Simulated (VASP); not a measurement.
# NaAg2 (Fd-3m) in VASP: notebook

NaAg2 is run at these levels: r2SCAN; tasks: single point.

Program: VASP 6.6.1. These are calculated values, not measurements. Logs are shortened: lines on timing, memory, paths and dates and some standing lists are left out, and cuts for length are marked.

## (1) The cell of the first run

It takes space group Fd-3m (No. 227, cubic). The conventional cell has a = 7.918 Å, b = 7.918 Å, c = 7.918 Å, α = 90.00°, β = 90.00°, γ = 90.00°. Within 4.3 Å of Na (site symmetry -43m) lie 12 Ag at 3.28 Å and 4 Na at 3.43 Å. Within 3.7 Å of Ag (site symmetry -3m) lie 6 Ag at 2.80 Å and 6 Na at 3.28 Å.

## (2) Single point, r2SCAN

File POSCAR:

```
NaAg2
1.0
    0.0000000000      3.9589411061      3.9589411061
    3.9589411061      0.0000000000      3.9589411061
    3.9589411061      3.9589411061      0.0000000000
Na Ag
2 4
Direct
    0.0000000000      0.0000000000      0.0000000000
    0.2500000000      0.2500000000      0.2500000000
    0.6250000000      0.6250000000      0.6250000000
    0.1250000000      0.6250000000      0.6250000000
    0.6250000000      0.6250000000      0.1250000000
    0.6250000000      0.1250000000      0.6250000000
```

File INCAR.step1:

```
SYSTEM = NaAg2
  PREC = Accurate
  ENCUT = 520
  ISMEAR = -1
  SIGMA = 0.1
  LREAL = .FALSE.
  LASPH = .TRUE.
  NELM = 60
  NBANDS = 38
  GGA = PE
  ALGO = Normal
  EDIFF = 1E-4
  LWAVE = .TRUE.
  LCHARG = .FALSE.
```

File INCAR.step2:

```
SYSTEM = NaAg2
  PREC = Accurate
  ENCUT = 520
  EDIFF = 1E-7
  ISMEAR = -1
  SIGMA = 0.1
  LREAL = .FALSE.
  LASPH = .TRUE.
  NELM = 60
  ALGO = Normal
  ISIF = 2
  LWAVE = .FALSE.
  LCHARG = .FALSE.
  METAGGA = R2SCAN
  LMIXTAU = .TRUE.
  NBANDS = 38
  ISTART = 1
```

File KPOINTS:

```
Automatic mesh
0
G
  7 7 7
  0 0 0
```

Potentials or basis: VASP PAW PBE potentials, release 64 (Na_pv, Ag).

Command:

```bash
$ cat potpaw_PBE.64/Na_pv/POTCAR potpaw_PBE.64/Ag/POTCAR > POTCAR
$ cp INCAR.step1 INCAR
$ mpirun -np 1 vasp_std > vasp.out
$ cp INCAR.step2 INCAR
$ mpirun -np 1 vasp_std > vasp.out
```

OUTCAR:

```text
SYSTEM = NaAg2
   PREC = Accurate
   ENCUT = 520
   EDIFF = 1E-7
   ISMEAR = -1
   LREAL = .FALSE.
   LASPH = .TRUE.
   NELM = 60
   ISIF = 2
   METAGGA = R2SCAN
   ISTART = 1

 ion  position               nearest neighbor table
   1  0.000  0.000  0.000-
   2  0.250  0.250  0.250-
   3  0.625  0.625  0.625-   4 2.80   5 2.80   6 2.80   5 2.80   6 2.80   4 2.80
   4  0.125  0.625  0.625-   3 2.80   5 2.80   6 2.80   3 2.80   5 2.80   6 2.80
   5  0.625  0.625  0.125-   3 2.80   3 2.80   4 2.80   6 2.80   6 2.80   4 2.80
   6  0.625  0.125  0.625-   3 2.80   5 2.80   3 2.80   4 2.80   5 2.80   4 2.80

  LATTYP: Found a face centered cubic cell.
 ALAT       =     7.9178822122

  Lattice vectors:

 A1 = (   0.0000000000,   3.9589411061,   3.9589411061)
 A2 = (   3.9589411061,   0.0000000000,   3.9589411061)
 A3 = (   3.9589411061,   3.9589411061,   0.0000000000)

Analysis of symmetry for initial positions (statically):
=====================================================================
 Subroutine PRICEL returns:
 Original cell was already a primitive cell.

 Routine SETGRP: Setting up the symmetry group for a
 face centered cubic supercell.

 Subroutine GETGRP returns: Found 48 space group operations
 (whereof 24 operations were pure point group operations)
 out of a pool of 48 trial point group operations.

The static configuration has the point symmetry T_d .
 The point group associated with its full space group is O_h .

Analysis of symmetry for dynamics (positions and initial velocities):
=====================================================================
 Subroutine PRICEL returns:
 Original cell was already a primitive cell.

 Routine SETGRP: Setting up the symmetry group for a
 face centered cubic supercell.

 Subroutine GETGRP returns: Found 48 space group operations
 (whereof 24 operations were pure point group operations)
 out of a pool of 48 trial point group operations.

The dynamic configuration has the point symmetry T_d .
 The point group associated with its full space group is O_h .

 Subroutine INISYM returns: Found 48 space group operations
 (whereof 24 operations are pure point group operations),
 and found     1 'primitive' translations

----------------------------------------------------------------------------------------

                                     Primitive cell

  volume of cell :     124.0987

[... 92 lines left out ...]
   LREAL  =      F    real-space projection
   EDIFFG = 0.1E-05   stopping-criterion for IOM
   NSW    =      0    number of steps for IOM
   IBRION =     -1    ionic relax: 0-MD 1-quasi-New 2-CG
   NFREE  =      0    steps in history (QN), initial steepest desc. (CG)
   ISIF   =      2    stress and relaxation
   ISYM   =      2    0-nonsym 1-usesym 2-fastsym
   POTIM  = 0.5000    time-step for ionic-motion
   TEBEG  =    0.0;   TEEND  =   0.0 temperature during run
   PSTRESS=    0.0 pullay stress
   NELECT =      58.0000    total number of electrons
   NUPDOWN=      -1.0000    fix difference up-down
   EMIN   =  10.00;   EMAX   =-10.00  energy-range for DOS
   EFERMI =   0.00;   METHOD = LEGACY
   ISMEAR =    -1;   SIGMA  =   0.10  broadening in eV -4-tet -1-fermi 0-gaus
   EFERMI_NEDOS =   21; number of points for ismear=-14 and -15
   IALGO  =     38    algorithm
   IMIX   =      4    mixing-type and parameters
     AMIX     =   0.40;   BMIX     =  1.00
     AMIX_MAG =   1.60;   BMIX_MAG =  1.00
  volume/ion in A,a.u.               =      20.68       139.58
  Fermi-wavevector in a.u.,A,eV,Ry     =   1.270462  2.400826 21.960817  1.614075
  Thomas-Fermi vector in A             =   2.403448
   LORBIT       =      0    0 simple, 1 ext, 2 COOP (PROOUT), +10 PAW based schemes
   METAGGA = R2SCAN    functional components
   LHFCALC =     F    Hartree Fock is set to
   AEXX    =    0.0000 exact exchange contribution
   IVDW    =     0    specifies the selected vdW correction
   LEPSILON=     F    determine dielectric tensor
   LRPA    =     F    only Hartree local field effects (RPA)
 non-spin polarized calculation
  energy-cutoff  :      520.00
  volume of cell :      124.10
 maximum number of plane-waves:      3383
 NGX is ok and might be reduce to    42
   NGX = 21   NGY = 21   NGZ = 21

 number of electron      58.0000003 magnetization

 Free energy of the ion-electron system (eV)
  ---------------------------------------------------
  ext. energy  EPLUGINS =         0.00000000
  ---------------------------------------------------
  free energy    TOTEN  =       -93.05084518 eV

  energy without entropy =      -92.99854178  energy(sigma->0) =      -93.02469348

 E-fermi :   4.9767     XC(G=0): -10.6455

 val. band max:        4.9631686976   @ k =  -0.4286   0.2857   0.1429
 cond. band min:       5.1581651429   @ k =   0.4286   0.4286   0.0000
 fundamental gap:      0.1949964453
 Fermi energy:         4.9766953194

 k-point     1 :       0.0000    0.0000    0.0000
  band No.  band energies     occupation
      1     -20.4489      2.00000
      2     -20.4485      2.00000
      3     -20.4485      2.00000
      4     -20.4269      2.00000
      5     -20.4264      2.00000
      6     -20.4264      2.00000
[... 809 lines left out ...]
     37      13.4748      0.00000
     38      13.6669      0.00000

------------------------ aborting loop because EDIFF is reached ----------------------------------------

  FORCE on cell =-STRESS in cart. coord.  units (eV):
  Direction    XX          YY          ZZ          XY          YZ          ZX
  --------------------------------------------------------------------------------------
  -------------------------------------------------------------------------------------
  Total       -0.0373042     -0.0373042     -0.0373042      0.0000000      0.0000000     -0.0000000
  in kB       -0.4816162     -0.4816162     -0.4816162      0.0000000      0.0000000     -0.0000000
  external PRESSURE =      -0.4816162 kB  Pullay stress =       0.0000000 kB

 VOLUME and BASIS-vectors are now :
 -----------------------------------------------------------------------------
  energy-cutoff  :      520.00
  volume of cell :      124.10
      direct lattice vectors                 reciprocal lattice vectors
     0.000000000  3.958941106  3.958941106    -0.126296398  0.126296398  0.126296398
     3.958941106  0.000000000  3.958941106     0.126296398 -0.126296398  0.126296398
     3.958941106  3.958941106  0.000000000     0.126296398  0.126296398 -0.126296398

 POSITION                                       TOTAL-FORCE (eV/Angst)
 -----------------------------------------------------------------------------------
      0.00000      0.00000      0.00000        -0.000000     -0.000000      0.000000
      1.97947      1.97947      1.97947         0.000000      0.000000     -0.000000
      4.94868      4.94868      4.94868         0.000000      0.000000      0.000000
      4.94868      2.96921      2.96921         0.000000      0.000000      0.000000
      2.96921      2.96921      4.94868         0.000000      0.000000      0.000000
      2.96921      4.94868      2.96921         0.000000      0.000000      0.000000
 -----------------------------------------------------------------------------------
    total drift:                                0.000000      0.000000      0.000000

  FREE ENERGIE OF THE ION-ELECTRON SYSTEM (eV)
  ---------------------------------------------------
  free  energy   TOTEN  =       -93.0508451798 eV

  energy  without entropy=      -92.9985417804  energy(sigma->0) =      -93.02469348
```

Wall time 4.1 min (1 thread of AMD EPYC 9R45 (Zen 5), shared host); peak memory 0.29 GiB.

Results:

```
Free energy            : -93.0508 eV
Pressure               : 0.0 GPa
Band gap on the k mesh : zero (bands 29 and 30 overlap by 1.89 eV)
```

Levels at points of the mesh, in eV from the Fermi level:
| k point | band 25 | band 26 | band 27 | band 28 | band 29 | band 30 | band 31 | band 32 | band 33 | band 34 |
| --- | --- | --- | --- | --- | --- | --- | --- | --- | --- | --- |
| (0.00, 0.00, 0.00) | -3.02 | -3.02 | -3.02 | 0.62 | 1.24 | 1.24 | 1.24 | 3.40 | 3.40 | 3.86 |

Caveat: the PAW data sets were made with another functional, which shifts forces and pressure a little.

## (3) Single point, r2SCAN

This run uses another cell than the first one, of 19.44 Å³/atom.

POSCAR, as its differences from that of step 2:

```diff
@@ -2,5 +2,5 @@
 1.0
-    0.0000000000      3.9589411061      3.9589411061
-    3.9589411061      0.0000000000      3.9589411061
-    3.9589411061      3.9589411061      0.0000000000
+    0.0000000000      3.8781237100      3.8781237100
+    3.8781237100      0.0000000000      3.8781237100
+    3.8781237100      3.8781237100      0.0000000000
 Na Ag
```

File INCAR.step1:

```
  PREC = Accurate
  ENCUT = 520
  ISMEAR = -1
  SIGMA = 0.1
  LREAL = False
  LASPH = True
  NELM = 60
  NBANDS = 38
  GGA = PE
  ALGO = Normal
  EDIFF = 1E-4
  LWAVE = True
  LCHARG = False
```

File INCAR.step2:

```
  PREC = Accurate
  ENCUT = 520
  EDIFF = 1E-6
  ISMEAR = -1
  SIGMA = 0.1
  LREAL = False
  LASPH = True
  NELM = 60
  ALGO = Normal
  ISIF = 2
  LWAVE = False
  LCHARG = True
  METAGGA = R2SCAN
  LMIXTAU = True
  LELF = True
  LVHAR = True
  NBANDS = 38
  ISTART = 1
```

File KPOINTS:

```
Automatic mesh
0
Gamma
  8 8 8
```

Potentials or basis: VASP PAW PBE potentials, release 64 (Na_pv, Ag).

Command:

```bash
$ cat potpaw_PBE.64/Na_pv/POTCAR potpaw_PBE.64/Ag/POTCAR > POTCAR
$ cp INCAR.step1 INCAR
$ mpirun -np 1 vasp_std > vasp.out
$ cp INCAR.step2 INCAR
$ mpirun -np 1 vasp_std > vasp.out
```

OUTCAR:

```text
PREC = Accurate
   ENCUT = 520
   EDIFF = 1E-6
   ISMEAR = -1
   LREAL = False
   LASPH = True
   NELM = 60
   ISIF = 2
   METAGGA = R2SCAN
   ISTART = 1

 ion  position               nearest neighbor table
   1  0.000  0.000  0.000-
   2  0.250  0.250  0.250-
   3  0.625  0.625  0.625-   4 2.74   5 2.74   6 2.74   5 2.74   6 2.74   4 2.74
   4  0.125  0.625  0.625-   3 2.74   5 2.74   6 2.74   3 2.74   5 2.74   6 2.74
   5  0.625  0.625  0.125-   3 2.74   3 2.74   4 2.74   6 2.74   6 2.74   4 2.74
   6  0.625  0.125  0.625-   3 2.74   5 2.74   3 2.74   4 2.74   5 2.74   4 2.74

  LATTYP: Found a face centered cubic cell.
 ALAT       =     7.7562474200

  Lattice vectors:

 A1 = (   0.0000000000,   3.8781237100,   3.8781237100)
 A2 = (   3.8781237100,   0.0000000000,   3.8781237100)
 A3 = (   3.8781237100,   3.8781237100,   0.0000000000)

Analysis of symmetry for initial positions (statically):
=====================================================================
 Subroutine PRICEL returns:
 Original cell was already a primitive cell.

 Routine SETGRP: Setting up the symmetry group for a
 face centered cubic supercell.

 Subroutine GETGRP returns: Found 48 space group operations
 (whereof 24 operations were pure point group operations)
 out of a pool of 48 trial point group operations.

The static configuration has the point symmetry T_d .
 The point group associated with its full space group is O_h .

Analysis of symmetry for dynamics (positions and initial velocities):
=====================================================================
 Subroutine PRICEL returns:
 Original cell was already a primitive cell.

 Routine SETGRP: Setting up the symmetry group for a
 face centered cubic supercell.

 Subroutine GETGRP returns: Found 48 space group operations
 (whereof 24 operations were pure point group operations)
[... 130 lines left out ...]
     AMIX     =   0.40;   BMIX     =  1.00
     AMIX_MAG =   1.60;   BMIX_MAG =  1.00
  volume/ion in A,a.u.               =      19.44       131.20
  Fermi-wavevector in a.u.,A,eV,Ry     =   1.296938  2.450857 22.885650  1.682048
  Thomas-Fermi vector in A             =   2.428362
   LORBIT       =      0    0 simple, 1 ext, 2 COOP (PROOUT), +10 PAW based schemes
   METAGGA = R2SCAN    functional components
   LHFCALC =     F    Hartree Fock is set to
   AEXX    =    0.0000 exact exchange contribution
   IVDW    =     0    specifies the selected vdW correction
   LEPSILON=     F    determine dielectric tensor
   LRPA    =     F    only Hartree local field effects (RPA)
 non-spin polarized calculation
  energy-cutoff  :      520.00
  volume of cell :      116.65
 maximum number of plane-waves:      3156
 NGX is ok and might be reduce to    42
   NGX = 21   NGY = 21   NGZ = 21

 number of electron      58.0000015 magnetization

 Free energy of the ion-electron system (eV)
  ---------------------------------------------------
  ext. energy  EPLUGINS =         0.00000000
  ---------------------------------------------------
  free energy    TOTEN  =       -92.96409354 eV

  energy without entropy =      -92.92092190  energy(sigma->0) =      -92.94250772

 E-fermi :   5.5551     XC(G=0): -10.9910

 val. band max:        5.5001145356   @ k =   0.1250   0.0000   0.0000
 cond. band min:       5.6118087215   @ k =   0.1250   0.1250   0.0000
 fundamental gap:      0.1116941858
 Fermi energy:         5.5551276349

 k-point     1 :       0.0000    0.0000    0.0000
  band No.  band energies     occupation
      1     -19.8339      2.00000
      2     -19.8333      2.00000
      3     -19.8333      2.00000
      4     -19.8065      2.00000
      5     -19.8060      2.00000
      6     -19.8060      2.00000
[... 973 lines left out ...]
     37      13.4290      0.00000
     38      14.5060      0.00000

 [... further k-points ...]

------------------------ aborting loop because EDIFF is reached ----------------------------------------

  FORCE on cell =-STRESS in cart. coord.  units (eV):
  Direction    XX          YY          ZZ          XY          YZ          ZX
  --------------------------------------------------------------------------------------
  -------------------------------------------------------------------------------------
  Total        2.9083410      2.9083410      2.9083410      0.0000000      0.0000000      0.0000000
  in kB       39.9448627     39.9448627     39.9448627      0.0000000      0.0000000      0.0000000
  external PRESSURE =      39.9448627 kB  Pullay stress =       0.0000000 kB

 VOLUME and BASIS-vectors are now :
 -----------------------------------------------------------------------------
  energy-cutoff  :      520.00
  volume of cell :      116.65
      direct lattice vectors                 reciprocal lattice vectors
     0.000000000  3.878123710  3.878123710    -0.128928327  0.128928327  0.128928327
     3.878123710  0.000000000  3.878123710     0.128928327 -0.128928327  0.128928327
     3.878123710  3.878123710  0.000000000     0.128928327  0.128928327 -0.128928327

 POSITION                                       TOTAL-FORCE (eV/Angst)
 -----------------------------------------------------------------------------------
      0.00000      0.00000      0.00000        -0.000000     -0.000000     -0.000000
      1.93906      1.93906      1.93906         0.000000      0.000000      0.000000
      4.84765      4.84765      4.84765         0.000000      0.000000      0.000000
      4.84765      2.90859      2.90859         0.000000      0.000000      0.000000
      2.90859      2.90859      4.84765         0.000000      0.000000      0.000000
      2.90859      4.84765      2.90859         0.000000      0.000000      0.000000
 -----------------------------------------------------------------------------------
    total drift:                                0.000000      0.000000      0.000000

  FREE ENERGIE OF THE ION-ELECTRON SYSTEM (eV)
  ---------------------------------------------------
  free  energy   TOTEN  =       -92.9640935371 eV

  energy  without entropy=      -92.9209219023  energy(sigma->0) =      -92.94250772
```

OSZICAR.step1:

```text
N       E                     dE             d eps       ncg     rms          rms(c)
DAV:   1     0.523149667152E+03    0.52315E+03   -0.28878E+04  2220   0.169E+03
DAV:   2     0.173351669184E+02   -0.50581E+03   -0.48372E+03  2224   0.444E+02
DAV:   3    -0.144850948726E+02   -0.31820E+02   -0.31229E+02  2426   0.114E+02
DAV:   4    -0.150813367920E+02   -0.59624E+00   -0.59531E+00  2470   0.158E+01
DAV:   5    -0.150939991014E+02   -0.12662E-01   -0.12662E-01  2764   0.228E+00    0.949E+00
DAV:   6    -0.139818272101E+02    0.11122E+01   -0.44183E+00  2414   0.139E+01    0.590E+00
DAV:   7    -0.139394522231E+02    0.42375E-01   -0.73945E-02  2324   0.176E+00    0.329E+00
DAV:   8    -0.139178063867E+02    0.21646E-01   -0.18533E-02  2532   0.738E-01    0.159E-01
DAV:   9    -0.139177970132E+02    0.93734E-05   -0.62049E-04  2380   0.166E-01
   1 F= -.13917797E+02 E0= -.13895753E+02  d E =-.440881E-01
```

Run time: 4.6 min. Hardware: 1 thread of AMD EPYC 9R45 (Zen 5), shared host; peak memory 0.31 GiB.

Results:

* Free energy: -92.9641 eV
* Pressure: 4.0 GPa
* Band gap on the k mesh: zero (bands 29 and 30 overlap by 2.49 eV)

Caveat: the cell stands under pressure; the PAW data sets were made with another functional, which shifts forces and pressure a little.

## (4) Single point, r2SCAN

This run uses another cell than the first one, of 19.86 Å³/atom.

POSCAR, as its differences from that of step 3:

```diff
@@ -2,5 +2,5 @@
 1.0
-    0.0000000000      3.8781237100      3.8781237100
-    3.8781237100      0.0000000000      3.8781237100
-    3.8781237100      3.8781237100      0.0000000000
+    0.0000000000      3.9054353400      3.9054353400
+    3.9054353400      0.0000000000      3.9054353400
+    3.9054353400      3.9054353400      0.0000000000
 Na Ag
```

File INCAR.step1:

```
SYSTEM = NaAg2
ALGO = Normal
EDIFF = 1E-4
ENCUT = 520
GGA = PE
ISMEAR = -1
LASPH = .True.
LCHARG = .False.
LREAL = .False.
LWAVE = .True.
NBANDS = 38
NELM = 100
PREC = Accurate
SIGMA = 0.1
```

File INCAR.step2:

```
SYSTEM = NaAg2
ALGO = Normal
EDIFF = 1E-6
ENCUT = 520
ISIF = 2
ISMEAR = -1
ISTART = 1
LASPH = .True.
LCHARG = .True.
LELF = .True.
LMIXTAU = .True.
LREAL = .False.
LVHAR = .True.
LWAVE = .False.
METAGGA = R2SCAN
NBANDS = 38
NELM = 100
PREC = Accurate
SIGMA = 0.1
```

File KPOINTS:

```
k-points
0
Gamma
  8 8 8
  0 0 0
```

Command:

```bash
$ cat potpaw_PBE.64/Na_pv/POTCAR potpaw_PBE.64/Ag/POTCAR > POTCAR
$ cp INCAR.step1 INCAR
$ mpirun -np 1 vasp_std > vasp.out
$ cp INCAR.step2 INCAR
$ mpirun -np 1 vasp_std > vasp.out
```

Run time: 4.8 min. Hardware: 1 thread of AMD EPYC 9R45 (Zen 5), shared host; peak memory 0.31 GiB.

Results (log left out):

- Free energy: -93.0141 eV
- Pressure: 2.5 GPa
- Band gap on the k mesh: zero (bands 29 and 30 overlap by 2.49 eV)

Levels at points of the mesh, in eV from the Fermi level:
| k point | band 27 | band 28 | band 29 | band 30 | band 31 | band 32 |
| --- | --- | --- | --- | --- | --- | --- |
| (0.00, 0.00, 0.00) | -3.00 | 0.59 | 1.21 | 1.21 | 1.21 | 3.42 |
| (0.50, 0.00, 0.00) | -3.88 | -3.00 | 0.74 | 1.75 | 1.75 | 2.17 |
| (0.50, 0.50, 0.00) | -3.68 | -3.68 | 0.19 | 0.19 | 0.62 | 0.62 |

Caveat: the PAW data sets were made with another functional, which shifts forces and pressure a little.

## (5) Overview

```csv
cell,k mesh,gap on the mesh (eV),pressure (GPa)
"a = 5.599 Å, angles 60.0°, 6 atoms",7 × 7 × 7,none,0.0
"a = 5.484 Å, angles 60.0°, 6 atoms",8 × 8 × 8,none,4.0
"a = 5.523 Å, angles 60.0°, 6 atoms",8 × 8 × 8,none,2.5
```

Alike in all rows: task single point; level r2SCAN; potentials or basis VASP PAW PBE potentials, release 64 (Na_pv, Ag); no spin polarisation; cutoff (eV) 520; smearing fermi-dirac 0.1 eV.

Caveats: the PAW data sets were made with another functional, which shifts forces and pressure a little; the cell stands under pressure (at least some runs).

Absolute energies hang on the potentials; compare differences alone.

The gap in the log of VASP goes by the Fermi energy; the results here count the filled bands.